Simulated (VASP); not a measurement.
# CeTiGe3: magnetic orders

Aim: compare collinear orders of CeTiGe3. The start is a computed cell from the Materials Project.

Calculated with VASP 6.6.1; PBEsol, DFT+U (Ce f 6 eV), spin-polarised, from parallel moments; plane waves and PAW (Ce, Ti_sv, Ge_d), in the first sound run; inputs show where later runs differ.

## 1. Starting point

It takes space group P6_3/mmc (No. 194, hexagonal). Conventional cell: a = 6.250 Å, b = 6.250 Å, c = 5.885 Å, α = 90.00°, β = 90.00°, γ = 120.00°. Nearest to Ce lie 12 Ge at 3.14 to 3.29 Å. Nearest to Ti lie 6 Ge at 2.60 Å. Nearest to Ge lie 2 Ge at 2.54 Å and 2 Ti at 2.60 Å and 4 Ce at 3.14 to 3.29 Å. Farther neighbours are not listed.

## 2. Magnetic order, 10 atoms, start order ferro

Each run starts from other signs of the moments at the same geometry and cutoff; gentle mixing helps it keep them. Any wave vector in a name is a fraction of the reciprocal vectors of the first cell as typed.

INCAR

```
SYSTEM = CeTiGe3
PREC = Normal
ENCUT = 380
EDIFF = 1E-06
NELM = 150
ISMEAR = -1
SIGMA = 0.15
LREAL = .FALSE.
ALGO = Normal
GGA = PS
NBANDS = 83
ISPIN = 2
MAGMOM = 1 1 0 0 0 0 0 0 0 0
LDAU = .TRUE.
LDAUTYPE = 2
LDAUL = 3 -1 -1
LDAUU = 6 0 0
LDAUJ = 0 0 0
LDAUPRINT = 1
LASPH = .TRUE.
LMAXMIX = 6
AMIX = 0.2
BMIX = 1E-04
AMIX_MAG = 0.8
BMIX_MAG = 1E-04
LORBIT = 11
LWAVE = .FALSE.
LCHARG = .TRUE.
KPAR = 4
```

POSCAR

```
CeTiGe3
1.0
    6.2496957815      0.0000000000      0.0000000000
   -3.1248478908      5.4123953127      0.0000000000
    0.0000000000      0.0000000000      5.8854743101
Ce Ti Ge
2 2 6
Direct
    0.3333333300      0.6666666700      0.2500000000
    0.6666666700      0.3333333300      0.7500000000
    0.0000000000      0.0000000000      0.5000000000
    0.0000000000      0.0000000000      0.0000000000
    0.1978947600      0.3957895200      0.7500000000
    0.8021052400      0.6042104800      0.2500000000
    0.6042104800      0.8021052400      0.7500000000
    0.3957895200      0.1978947600      0.2500000000
    0.1978947600      0.8021052400      0.7500000000
    0.8021052400      0.1978947600      0.2500000000
```

KPOINTS

```
Automatic mesh
0
Gamma
6 6 6
0 0 0
```

Potentials, in the order of the species: Ce, Ti_sv and Ge_d (PBE family, release 64).

Started as:

```
$ mpirun -np 4 vasp_std
```

What it wrote:

```text
[banner, memory and clock lines left out]
running    4 mpi-ranks, on    1 nodes
 distrk:  each k-point on    1 cores,    4 groups
 distr:  one band on    1 cores,    1 groups

 POSCAR found type information on POSCAR CeTiGe
 POSCAR found :  3 types and      10 ions
|                                                                             |
|               ----> ADVICE to this user running VASP <----                  |
|                                                                             |
|     You enforced a specific xc type in the INCAR file but a different       |
|     [... a line on the potential file left out ...]
|     I HOPE YOU KNOW WHAT YOU ARE DOING!                                     |
|                                                                             |

 LDA part: xc-table for (Slater+PW92), standard interpolation
 POSCAR, INCAR and KPOINTS ok, starting setup
 FFT: planning ... GRIDC
 FFT: planning ... GRID_SOFT
 FFT: planning ... GRID
 WAVECAR not read
 entering main loop
       N       E                     dE             d eps       ncg     rms          rms(c)
DAV:   1     0.162182838199E+04    0.16218E+04   -0.45240E+04 10516   0.315E+03
DAV:   2     0.397613006730E+03   -0.12242E+04   -0.11380E+04  9312   0.856E+02
DAV:   3    -0.655092475070E+00   -0.39827E+03   -0.37291E+03 10248   0.274E+02
DAV:   4    -0.642014135722E+02   -0.63546E+02   -0.61972E+02 12509   0.108E+02
DAV:   5    -0.685659600871E+02   -0.43645E+01   -0.43289E+01 13576   0.289E+01    0.215E+01
DAV:   6    -0.622239813517E+02    0.63420E+01   -0.28766E+01 15576   0.183E+01    0.942E+00
DAV:   7    -0.630137338616E+02   -0.78975E+00   -0.95662E+00 14024   0.946E+00    0.131E+01
DAV:   8    -0.620384490567E+02    0.97528E+00   -0.31687E+00 17072   0.692E+00    0.573E+00
DAV:   9    -0.619233858696E+02    0.11506E+00   -0.14472E+00 12722   0.492E+00    0.253E+00
DAV:  10    -0.619690259255E+02   -0.45640E-01   -0.78129E-01 12757   0.333E+00    0.378E+00
DAV:  11    -0.619693937815E+02   -0.36786E-03   -0.75803E-02 15703   0.944E-01    0.354E+00
DAV:  12    -0.620854210094E+02   -0.11603E+00   -0.22275E-01 13424   0.937E-01    0.496E+00
DAV:  13    -0.620207966334E+02    0.64624E-01   -0.38611E-01 15024   0.627E-01    0.432E+00
DAV:  14    -0.622610288458E+02   -0.24023E+00   -0.16648E+00 13418   0.165E+00    0.663E+00
DAV:  15    -0.621785898754E+02    0.82439E-01   -0.11771E-01 13399   0.711E-01    0.617E+00
DAV:  16    -0.621196055811E+02    0.58984E-01   -0.60418E-01 13280   0.952E-01    0.565E+00
DAV:  17    -0.620762135074E+02    0.43392E-01   -0.10058E-01 13156   0.102E+00    0.354E+00
DAV:  18    -0.620926799232E+02   -0.16466E-01   -0.99868E-02 14124   0.911E-01    0.274E+00
DAV:  19    -0.620016414481E+02    0.91038E-01   -0.28686E-01 12360   0.159E+00    0.152E+00
DAV:  20    -0.619845945705E+02    0.17047E-01   -0.27450E-01 12740   0.141E+00    0.173E+00
DAV:  21    -0.619824190503E+02    0.21755E-02   -0.13161E-01 13701   0.973E-01    0.670E-01
DAV:  22    -0.620174050502E+02   -0.34986E-01   -0.41857E-02 12869   0.513E-01    0.767E-01
DAV:  23    -0.620138999609E+02    0.35051E-02   -0.47886E-03 12606   0.226E-01    0.549E-01
DAV:  24    -0.620042130373E+02    0.96869E-02   -0.87714E-03 12359   0.298E-01    0.816E-01
DAV:  25    -0.619936008000E+02    0.10612E-01   -0.53321E-03 13757   0.159E-01    0.676E-01
DAV:  26    -0.619899939729E+02    0.36068E-02   -0.21182E-03 11930   0.933E-02    0.567E-01
DAV:  27    -0.619801331734E+02    0.98608E-02   -0.38443E-02 12580   0.195E-01    0.338E-01
DAV:  28    -0.619822840711E+02   -0.21509E-02   -0.16500E-02 13439   0.214E-01    0.194E-01
DAV:  29    -0.619816995472E+02    0.58452E-03   -0.81632E-03 13430   0.132E-01    0.161E-01
DAV:  30    -0.619824185542E+02   -0.71901E-03   -0.57124E-03 11602   0.103E-01    0.122E-01
DAV:  31    -0.619821354500E+02    0.28310E-03   -0.70798E-04 11961   0.445E-02    0.568E-02
DAV:  32    -0.619821303380E+02    0.51120E-05   -0.13672E-04 11381   0.216E-02    0.356E-02
DAV:  33    -0.619821482499E+02   -0.17912E-04   -0.14909E-05 10596   0.119E-02    0.389E-02
DAV:  34    -0.619821266518E+02    0.21598E-04   -0.12739E-04 10747   0.154E-02    0.115E-02
DAV:  35    -0.619821387983E+02   -0.12147E-04   -0.11939E-05  8807   0.766E-03    0.776E-03
DAV:  36    -0.619821375061E+02    0.12923E-05   -0.25806E-06  7510   0.380E-03    0.463E-03
DAV:  37    -0.619821379638E+02   -0.45777E-06   -0.51983E-07  7107   0.253E-03
   1 F= -.61982138E+02 E0= -.61652861E+02  d E =-.658554E+00  mag=     1.3354
```

It took 2.5 min on 4 MPI ranks of Intel Xeon 6975P-C (Granite Rapids), shared host; peak memory 2 GiB.

The logs omit lines about the potential files and the build; timing stands in the text.

OUTCAR, selected parts (step 2):

```text
ion  position               nearest neighbor table
   1  0.333  0.667  0.250-
   2  0.667  0.333  0.750-
   3  0.000  0.000  0.500-   7 2.60   8 2.60   5 2.60   6 2.60   9 2.60  10 2.60
   4  0.000  0.000  0.000-   7 2.60   8 2.60   5 2.60   6 2.60   9 2.60  10 2.60
   5  0.198  0.396  0.750-   7 2.54   9 2.54   3 2.60   4 2.60
   6  0.802  0.604  0.250-   8 2.54  10 2.54   3 2.60   4 2.60
   7  0.604  0.802  0.750-   5 2.54   9 2.54   3 2.60   4 2.60
   8  0.396  0.198  0.250-   6 2.54  10 2.54   3 2.60   4 2.60
   9  0.198  0.802  0.750-   7 2.54   5 2.54   3 2.60   4 2.60
  10  0.802  0.198  0.250-   8 2.54   6 2.54   3 2.60   4 2.60

  LATTYP: Found a hexagonal cell.
 ALAT       =     6.2496957815
 C/A-ratio  =     0.9417217279

 Subroutine GETGRP returns: Found 24 space group operations
 (whereof 12 operations were pure point group operations)

The static configuration has the point symmetry D_3d.
 The point group associated with its full space group is D_6h.

 Found     28 irreducible k-points:

   k-points           NKPTS =     28   k-points in BZ     NKDIM =     28   number of bands    NBANDS=     83

   dimension x,y,z NGX =    30 NGY =   30 NGZ =   28
   dimension x,y,z NGXF=    60 NGYF=   60 NGZF=   56

   ENCUT  =  380.0 eV  27.93 Ry    5.28 a.u.   9.93  9.93  9.35*2*pi/ulx,y,z

   NELECT =     132.0000    total number of electrons

 k-points in reciprocal lattice and weights: Automatic mesh
   0.00000000  0.00000000  0.00000000       0.005
   0.16666667  0.00000000  0.00000000       0.028
   0.33333333  0.00000000  0.00000000       0.028
   0.50000000  0.00000000  0.00000000       0.014
   0.16666667  0.16666667  0.00000000       0.028
   0.33333333  0.16666667  0.00000000       0.056
   0.33333333  0.33333333  0.00000000       0.009
   0.00000000  0.00000000  0.16666667       0.009
   0.16666667  0.00000000  0.16666667       0.056
[...]
0.33333333  0.16666667  0.50000000       0.056
   0.33333333  0.33333333  0.50000000       0.009

atom =   1  type =  1  l = 3

 onsite density matrix

spin component  1

  0.1970 -0.0000 -0.0000 -0.0000  0.0000 -0.0000 -0.0000
 -0.0000  0.0117 -0.0000  0.0000 -0.0000  0.0000  0.0000
 -0.0000 -0.0000  0.1336  0.0000 -0.0000 -0.0000 -0.0000
 -0.0000  0.0000  0.0000  0.0211 -0.0000 -0.0000 -0.0000
  0.0000 -0.0000 -0.0000 -0.0000  0.1336  0.0000 -0.0000
 -0.0000  0.0000 -0.0000 -0.0000  0.0000  0.0117  0.0000
 -0.0000  0.0000 -0.0000 -0.0000 -0.0000  0.0000  0.1947

spin component  2

  0.0127  0.0000 -0.0000 -0.0000  0.0000  0.0000  0.0000
  0.0000  0.0094 -0.0000  0.0000 -0.0000  0.0000  0.0000
 -0.0000 -0.0000  0.0191  0.0000 -0.0000  0.0000 -0.0000
 -0.0000  0.0000  0.0000  0.0137 -0.0000 -0.0000 -0.0000
  0.0000 -0.0000 -0.0000 -0.0000  0.0191  0.0000 -0.0000
  0.0000  0.0000  0.0000 -0.0000  0.0000  0.0094 -0.0000
  0.0000  0.0000 -0.0000 -0.0000 -0.0000 -0.0000  0.0148

 occupancies and eigenvectors

  o =  0.0094  v =  0.0000  0.0000  0.0000  0.0000  0.0000  0.0000  0.0000  0.0000 -1.0000 -0.0000  0.0000  0.0000  0.0099 -0.0000      0.0000  0.0000  0.0000  0.0000  0.0000  0.0000  0.0000  0.0000  0.0000  0.0000  0.0000  0.0000  0.0000  0.0000
  o =  0.0094  v =  0.0000  0.0000  0.0000  0.0000  0.0000  0.0000  0.0000 -0.0000  0.0099 -0.0000  0.0000 -0.0000  1.0000  0.0000      0.0000  0.0000  0.0000  0.0000  0.0000  0.0000  0.0000  0.0000  0.0000  0.0000  0.0000  0.0000  0.0000  0.0000
  o =  0.0117  v =  0.0000  0.9991 -0.0000 -0.0000 -0.0000  0.0425  0.0000  0.0000  0.0000  0.0000  0.0000  0.0000  0.0000  0.0000      0.0000  0.0000  0.0000  0.0000  0.0000  0.0000  0.0000  0.0000  0.0000  0.0000  0.0000  0.0000  0.0000  0.0000
  o =  0.0117  v = -0.0000  0.0425 -0.0000 -0.0000 -0.0000 -0.9991 -0.0000  0.0000  0.0000  0.0000  0.0000  0.0000  0.0000  0.0000      0.0000  0.0000  0.0000  0.0000  0.0000  0.0000  0.0000  0.0000  0.0000  0.0000  0.0000  0.0000  0.0000  0.0000
  o =  0.0127  v =  0.0000  0.0000  0.0000  0.0000  0.0000  0.0000  0.0000 -1.0000 -0.0000 -0.0000 -0.0000  0.0000 -0.0000  0.0000      0.0000  0.0000  0.0000  0.0000  0.0000  0.0000  0.0000  0.0000  0.0000  0.0000  0.0000  0.0000  0.0000  0.0000
  o =  0.0137  v =  0.0000  0.0000  0.0000  0.0000  0.0000  0.0000  0.0000 -0.0000  0.0000 -0.0000  1.0000  0.0000 -0.0000  0.0000      0.0000  0.0000  0.0000  0.0000  0.0000  0.0000  0.0000  0.0000  0.0000  0.0000  0.0000  0.0000  0.0000  0.0000
  o =  0.0148  v =  0.0000  0.0000  0.0000  0.0000  0.0000  0.0000  0.0000  0.0000  0.0000  0.0000 -0.0000  0.0000 -0.0000  1.0000      0.0000  0.0000  0.0000  0.0000  0.0000  0.0000  0.0000  0.0000  0.0000  0.0000  0.0000  0.0000  0.0000  0.0000
  o =  0.0191  v =  0.0000  0.0000  0.0000  0.0000  0.0000  0.0000  0.0000 -0.0000 -0.0000 -0.7310 -0.0000 -0.6823 -0.0000  0.0000      0.0000  0.0000  0.0000  0.0000  0.0000  0.0000  0.0000  0.0000  0.0000  0.0000  0.0000  0.0000  0.0000  0.0000
  o =  0.0191  v =  0.0000  0.0000  0.0000  0.0000  0.0000  0.0000  0.0000 -0.0000 -0.0000  0.6823  0.0000 -0.7310  0.0000 -0.0000      0.0000  0.0000  0.0000  0.0000  0.0000  0.0000  0.0000  0.0000  0.0000  0.0000  0.0000  0.0000  0.0000  0.0000
  o =  0.0211  v = -0.0000 -0.0000 -0.0000 -1.0000  0.0000  0.0000 -0.0000  0.0000  0.0000  0.0000  0.0000  0.0000  0.0000  0.0000      0.0000  0.0000  0.0000  0.0000  0.0000  0.0000  0.0000  0.0000  0.0000  0.0000  0.0000  0.0000  0.0000  0.0000
  o =  0.1336  v = -0.0000  0.0000  0.7310  0.0000  0.6824 -0.0000  0.0000  0.0000  0.0000  0.0000  0.0000  0.0000  0.0000  0.0000      0.0000  0.0000  0.0000  0.0000  0.0000  0.0000  0.0000  0.0000  0.0000  0.0000  0.0000  0.0000  0.0000  0.0000
  o =  0.1336  v =  0.0000 -0.0000  0.6824  0.0000 -0.7310 -0.0000  0.0000  0.0000  0.0000  0.0000  0.0000  0.0000  0.0000  0.0000      0.0000  0.0000  0.0000  0.0000  0.0000  0.0000  0.0000  0.0000  0.0000  0.0000  0.0000  0.0000  0.0000  0.0000
  o =  0.1947  v =  0.0000  0.0000 -0.0000 -0.0000 -0.0000  0.0000  1.0000  0.0000  0.0000  0.0000  0.0000  0.0000  0.0000  0.0000      0.0000  0.0000  0.0000  0.0000  0.0000  0.0000  0.0000  0.0000  0.0000  0.0000  0.0000  0.0000  0.0000  0.0000
  o =  0.1970  v = -1.0000  0.0000  0.0000  0.0000 -0.0000  0.0000  0.0000  0.0000  0.0000  0.0000  0.0000  0.0000  0.0000  0.0000      0.0000  0.0000  0.0000  0.0000  0.0000  0.0000  0.0000  0.0000  0.0000  0.0000  0.0000  0.0000  0.0000  0.0000

atom =   2  type =  1  l = 3

 onsite density matrix

spin component  1

  0.1970 -0.0000 -0.0000  0.0000  0.0000 -0.0000 -0.0000
 -0.0000  0.0117 -0.0000  0.0000 -0.0000  0.0000  0.0000
 -0.0000 -0.0000  0.1336 -0.0000 -0.0000 -0.0000 -0.0000
  0.0000  0.0000 -0.0000  0.0211 -0.0000 -0.0000 -0.0000
[...]
o =  0.0191  v =  0.0000  0.0000  0.0000  0.0000  0.0000  0.0000  0.0000 -0.0000 -0.0000  0.6824  0.0000 -0.7309  0.0000 -0.0000      0.0000  0.0000  0.0000  0.0000  0.0000  0.0000  0.0000  0.0000  0.0000  0.0000  0.0000  0.0000  0.0000  0.0000
  o =  0.0211  v = -0.0000  0.0000  0.0000  1.0000 -0.0000 -0.0000  0.0000  0.0000  0.0000  0.0000  0.0000  0.0000  0.0000  0.0000      0.0000  0.0000  0.0000  0.0000  0.0000  0.0000  0.0000  0.0000  0.0000  0.0000  0.0000  0.0000  0.0000  0.0000
  o =  0.1336  v = -0.0000 -0.0000  0.7310 -0.0000  0.6824  0.0000  0.0000  0.0000  0.0000  0.0000  0.0000  0.0000  0.0000  0.0000      0.0000  0.0000  0.0000  0.0000  0.0000  0.0000  0.0000  0.0000  0.0000  0.0000  0.0000  0.0000  0.0000  0.0000
  o =  0.1336  v =  0.0000 -0.0000  0.6824  0.0000 -0.7310  0.0000  0.0000  0.0000  0.0000  0.0000  0.0000  0.0000  0.0000  0.0000      0.0000  0.0000  0.0000  0.0000  0.0000  0.0000  0.0000  0.0000  0.0000  0.0000  0.0000  0.0000  0.0000  0.0000
  o =  0.1947  v =  0.0000 -0.0000 -0.0000 -0.0000 -0.0000  0.0000  1.0000  0.0000  0.0000  0.0000  0.0000  0.0000  0.0000  0.0000      0.0000  0.0000  0.0000  0.0000  0.0000  0.0000  0.0000  0.0000  0.0000  0.0000  0.0000  0.0000  0.0000  0.0000
  o =  0.1970  v = -1.0000  0.0000  0.0000 -0.0000 -0.0000  0.0000  0.0000  0.0000  0.0000  0.0000  0.0000  0.0000  0.0000  0.0000      0.0000  0.0000  0.0000  0.0000  0.0000  0.0000  0.0000  0.0000  0.0000  0.0000  0.0000  0.0000  0.0000  0.0000

 average (electrostatic) potential at core
       1 -77.9596       2 -77.9596       3 -72.7469       4 -72.7469       5 -70.8996
       6 -70.8996       7 -70.8996       8 -70.8996       9 -70.8996      10 -70.8996

 E-fermi :   7.8575

 spin component 1
 k-point     1 :       0.0000    0.0000    0.0000
  band No.  band energies     occupation
    ...
     62       6.3318      0.99996
     63       6.3318      0.99996
     64       7.2301      0.98497
     65       7.6167      0.83270
     66       7.8399      0.52925
     67       7.9841      0.30071
     68       7.9841      0.30070
     69       8.0426      0.22541
     70       8.1436      0.12924
     71       8.1931      0.09643
    ...

 k-point     2 :       0.1667    0.0000    0.0000
  band No.  band energies     occupation
    ...
     62       6.3758      0.99995
     63       6.5264      0.99986
     64       7.2610      0.98159
     65       7.3435      0.96853
     66       7.8146      0.57094
     67       7.9439      0.35988
     68       8.0321      0.23790
     69       8.1396      0.13227
     70       8.1565      0.11990
     71       8.2085      0.08785
    ...

 k-point     3 :       0.3333    0.0000    0.0000
  band No.  band energies     occupation
    ...
     61       5.8416      1.00000
     62       6.3249      0.99996
     63       6.6253      0.99973
     64       6.8021      0.99912
     65       7.2363      0.98434
     66       7.8652      0.48720
     67       8.0012      0.27720
     68       8.1682      0.11188
     69       8.1796      0.10454
     70       8.2232      0.08030
    ...

 k-point     4 :       0.5000    0.0000    0.0000
  band No.  band energies     occupation
    ...
     62       6.3588      0.99995
     63       6.4554      0.99991
     64       6.4787      0.99990
     65       6.9133      0.99816
     66       7.8219      0.55899
     67       7.9795      0.30720
     68       8.1530      0.12237
     69       8.2026      0.09105
     70       8.2095      0.08730
     71       8.2404      0.07226
    ...

 k-point     5 :       0.1667    0.1667    0.0000
  band No.  band energies     occupation
    ...
     61       5.9407      1.00000
     62       6.5525      0.99983
     63       6.5771      0.99980
     64       6.5847      0.99979
     65       7.3477      0.96766
     66       7.8689      0.48102
     67       8.0142      0.26024
     68       8.1466      0.12704
     69       8.1707      0.11022
     70       8.1866      0.10030
    ...

 k-point     6 :       0.3333    0.1667    0.0000
  band No.  band energies     occupation
    ...
     62       6.1633      0.99999
     63       6.5165      0.99987
     64       6.8231      0.99899
     65       7.0610      0.99508
     66       7.7786      0.62856
     67       7.9465      0.35586
     68       8.0986      0.16694
     69       8.2055      0.08945
     70       8.2218      0.08101
     71       8.2345      0.07490
    ...

  Total       -4.3179613     -4.3179613     -6.3014601      0.0000000      0.0000000     -0.0000000
  in kB      -34.7503728    -34.7503728    -50.7133050      0.0000000      0.0000000     -0.0000000
  external PRESSURE =     -40.0713502 kB  Pullay stress =       0.0000000 kB

  energy-cutoff  :      380.00
  volume of cell :      199.08
      direct lattice vectors                 reciprocal lattice vectors
     6.249695781  0.000000000  0.000000000     0.160007788  0.092380540  0.000000000
    -3.124847891  5.412395313  0.000000000     0.000000000  0.184761079  0.000000000
     0.000000000  0.000000000  5.885474310     0.000000000  0.000000000  0.169909840

 POSITION                                       TOTAL-FORCE (eV/Angst)
 -----------------------------------------------------------------------------------
     -0.00000      3.60826      1.47137        -0.000000      0.000000      0.000000
      3.12485      1.80413      4.41411         0.000000     -0.000000      0.000000
      0.00000      0.00000      2.94274         0.000000      0.000000      0.000000
      0.00000      0.00000      0.00000         0.000000      0.000000      0.000000
     -0.00000      2.14217      4.41411         0.000000     -0.166118     -0.000000
      3.12485      3.27023      1.47137        -0.000000      0.166118      0.000000
      1.26967      4.34131      4.41411         0.143862      0.083059      0.000000
      1.85517      1.07108      1.47137        -0.143862     -0.083059     -0.000000
     -1.26967      4.34131      4.41411        -0.143862      0.083059      0.000000
      4.39452      1.07108      1.47137         0.143862     -0.083059      0.000000
 -----------------------------------------------------------------------------------
    total drift:                               -0.000043      0.000025      0.000000

  FREE ENERGIE OF THE ION-ELECTRON SYSTEM (eV)
  ---------------------------------------------------
  free  energy   TOTEN  =       -61.9821379638 eV

  energy  without entropy=      -61.3235840519  energy(sigma->0) =      -61.65286101

 total charge
# of ion       s       p       d       f       tot
--------------------------------------------------
    1        1.973   5.699   0.946   0.799   9.416
    2        1.973   5.699   0.946   0.799   9.416
    3        2.170   6.130   2.014   0.000  10.315
    4        2.170   6.130   2.014   0.000  10.315
    5        1.145   1.257  10.024   0.000  12.427
    6        1.145   1.257  10.024   0.000  12.427
    7        1.145   1.257  10.024   0.000  12.427
    8        1.145   1.257  10.024   0.000  12.427
    9        1.145   1.257  10.024   0.000  12.427
   10        1.145   1.257  10.024   0.000  12.427
--------------------------------------------------
tot         15.158  31.204  66.065   1.598 114.024

 magnetization (x)
# of ion       s       p       d       f       tot
--------------------------------------------------
    1       -0.001  -0.003   0.021   0.604   0.621
    2       -0.001  -0.003   0.021   0.604   0.621
    3       -0.001  -0.001  -0.010   0.000  -0.012
    4       -0.001  -0.001  -0.010   0.000  -0.012
    5       -0.001  -0.001   0.001   0.000  -0.001
    6       -0.001  -0.001   0.001   0.000  -0.001
    7       -0.001  -0.001   0.001   0.000  -0.001
    8       -0.001  -0.001   0.001   0.000  -0.001
    9       -0.001  -0.001   0.001   0.000  -0.001
   10       -0.001  -0.001   0.001   0.000  -0.001
--------------------------------------------------
tot         -0.009  -0.016   0.027   1.209   1.210

[... 6 further parts left out ...]
```

The magnetic state follows from one typed start and may not be the lowest. DFT+U on an f shell has many metastable occupations, and no search among them was made. The PAW data sets were made with PBE, which is usual practice but a small mismatch for other functionals.

This step gave:

| Quantity | Value |
| --- | --- |
| electronic cycles | 37 |
| electrons | 132 |
| free energy (TOTEN) | -61.9821 eV |
| energy at zero smearing | -61.6529 eV |
| Fermi energy | 7.857 eV |
| moment of the cell, from the last line of the log | 1.335 μB |
| metallic | yes |

[end of part 1 of 3]

[Lines on the potential files, build, host, timing and source positions are cut from VASP's logs without a mark.]

[Logs are printed without paths, hosts, clocks, repeated set-up lines and the standing remarks that a program may print on its own settings, such as how far it seeks lower states.]

[Hosts, paths, dates, database ids (printed as entryN), source tags and the programs' standing remarks are cut or masked in the printed files.]

[Runs that stopped without an error message from VASP are left out.]

[In band tables of VASP the shares of atoms and orbitals are scaled to a sum of 1 inside the atoms' spheres.]
